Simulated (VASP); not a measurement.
## LaAsRuO: energy above the lowest point against volume scale, fitted and tested on a withheld row

System: LaAsRuO, 2 La, 2 As, 2 Ru and 2 O in the cell, space group P4/nmm. From the study “A VASP study of LaAsRuO (AM05): structure first, properties next”.

Method: AM05, no spin polarisation; plane waves and PAW (La, As, Ru_pv, O); AM05, no spin polarisation; plane waves and PAW (La, As, Ru_pv, O) (VASP 6.6.1). Settings shared by all rows: PAW release PBE 64, 5×5×3 k-mesh, ENCUT 520 eV, ISMEAR 0, SIGMA 0.05 eV. Spin-orbit coupling is left out, and with elements this heavy it would split and shift bands near the Fermi level. The k-sampling is coarse for a metal, so the Fermi level, pressures and the shape of the cell carry errors. Magnetism was not tested. No search among competing phases was made, and a listed structure need not be the one stable at ambient conditions. All values are for a static lattice at zero temperature.

Results; the value marked ? is withheld:

```csv
volume scale,energy above the lowest point (meV/atom)
0.94,22.22
0.96,?
0.98,2.50
1,0.00
1.02,1.82
1.04,7.60
1.06,17.10
```

Q: Fit the rows given and predict the energy above the lowest point at volume scale = 0.96.

**Law.** Energy against volume follows the Birch–Murnaghan form, which is a polynomial in the Eulerian strain: third order, a cubic in t = (V/1)^(−2/3) − 1. In symbols, E = c0 + c1 t + c2 t² + c3 t³, with energy above the lowest point in meV/atom.

**Fit.** Least squares on 6 rows gives c0 = -0.013192, c1 = 21.6825, c2 = 12194.6 and c3 = -4134.2.

```csv
volume scale,t,computed,fit,computed − fit
0.94,0.042113,22.22,22.218,0.002
0.98,0.01356,2.50,2.513,-0.013
1,0,0.00,-0.013,0.013
1.02,-0.013115,1.82,1.809,0.011
1.04,-0.025808,7.60,7.621,-0.021
1.06,-0.038101,17.10,17.092,0.008
```

The slope vanishes at t = -8.89e-4, so the minimum lies at V = 1 × (1 + t)^(−3/2) = 1.001.

Shape and fractional positions are held, so this modulus can lie above that of a cell free to relax.

**Prediction.** At volume scale = 0.96, t = 0.027588, so the law predicts 9.780 meV/atom. The computed value is 9.69 meV/atom, 0.090 below the prediction. The row lies between fitted rows, so this is an interpolation. The miss is 7.2 times the rms residual of the fit, 0.013.

Measured cost of this study's runs, whether or not they are used above (VASP, SCF, AM05, LaAsRuO, 8 atoms, k-mesh 5×5×3, cutoff 520 eV): 7 runs, 24 to 28 s each, on 4 MPI ranks of AMD EPYC 9R45 (Zen 5), shared host.

[Lines on the potential files, build, host, timing and source positions are cut from VASP's logs without a mark.]

[Logs are printed without paths, hosts, clocks, repeated set-up lines and the standing remarks that a program may print on its own settings, such as how far it seeks lower states.]

[Hosts, paths, dates, database ids (printed as entryN), source tags and the programs' standing remarks are cut or masked in the printed files.]

[A measured line is paired with the nearest computed mode of its activity, which favours agreement.]

[In band tables of VASP the shares of atoms and orbitals are scaled to a sum of 1 inside the atoms' spheres.]
